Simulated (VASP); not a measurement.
Input of a VASP 6.6.1 run:

Contents of POSCAR:

```
FeI2
1.0
    4.0400000000      0.0000000000      0.0000000000
   -2.0200000000      3.4987426313      0.0000000000
    0.0000000000      0.0000000000      6.7500000000
I Fe
2 1
Direct
    0.6666666667      0.3333333333      0.7500000000
    0.3333333333      0.6666666667      0.2500000000
    0.0000000000      0.0000000000      0.0000000000
```

The input INCAR.step1:

```
  PREC = Accurate
  ENCUT = 520
  EDIFF = 1E-5
  ISMEAR = -1
  SIGMA = 0.05
  LREAL = F
  LASPH = T
  NELM = 120
  ALGO = Normal
  ISIF = 2
  LWAVE = T
  LCHARG = F
  MAGMOM = 0 0 0 0 0 0 0 0 3
  LORBIT = 11
  LSORBIT = T
  GGA_COMPAT = F
  LORBMOM = T
  LMAXMIX = 4
  NBANDS = 35
  GGA = PE
```

File INCAR.step2:

```
  PREC = Accurate
  ENCUT = 520
  EDIFF = 1E-7
  ISMEAR = -1
  SIGMA = 0.05
  LREAL = F
  LASPH = T
  NELM = 120
  ALGO = Normal
  ISIF = 2
  LWAVE = F
  LCHARG = F
  MAGMOM = 0 0 0 0 0 0 0 0 3
  LORBIT = 11
  LSORBIT = T
  GGA_COMPAT = F
  LORBMOM = T
  LMAXMIX = 4
  METAGGA = MBJ
  NBANDS = 35
  ISTART = 1
```

The input KPOINTS:

```
regular mesh
0
Gamma
  5 5 3
```

File KPOINTS_OPT:

```
path GMKGALHA,LM,KH
15
line-mode
reciprocal
 0.0000000000  0.0000000000  0.0000000000  G
 0.5000000000  0.0000000000  0.0000000000  M

 0.5000000000  0.0000000000  0.0000000000  M
 0.3333333333  0.3333333333  0.0000000000  K

 0.3333333333  0.3333333333  0.0000000000  K
 0.0000000000  0.0000000000  0.0000000000  G

 0.0000000000  0.0000000000  0.0000000000  G
 0.0000000000  0.0000000000  0.5000000000  A

 0.0000000000  0.0000000000  0.5000000000  A
 0.5000000000  0.0000000000  0.5000000000  L

 0.5000000000  0.0000000000  0.5000000000  L
 0.3333333333  0.3333333333  0.5000000000  H

 0.3333333333  0.3333333333  0.5000000000  H
 0.0000000000  0.0000000000  0.5000000000  A

 0.5000000000  0.0000000000  0.5000000000  L
 0.5000000000  0.0000000000  0.0000000000  M

 0.3333333333  0.3333333333  0.0000000000  K
 0.3333333333  0.3333333333  0.5000000000  H
```

Potentials or basis: VASP PAW PBE potentials, release 64 (I, Fe).

The run is started by

```bash
$ cat potpaw_PBE.64/I/POTCAR potpaw_PBE.64/Fe/POTCAR > POTCAR
$ cp INCAR.step1 INCAR
$ mpirun -np 1 vasp_ncl > vasp.out
$ cp INCAR.step2 INCAR
$ mpirun -np 1 vasp_ncl > vasp.out
```

(1) Predict the net moment.

## Answers

(1) 3.98 μB per cell.

Cost: the TB-mBJ band structure with spin-orbit coupling behind this (3 atoms in its input) needed 52 min of wall time on one MPI rank of AMD EPYC 7R43 (Zen 3). The host was shared, so the time is rough.
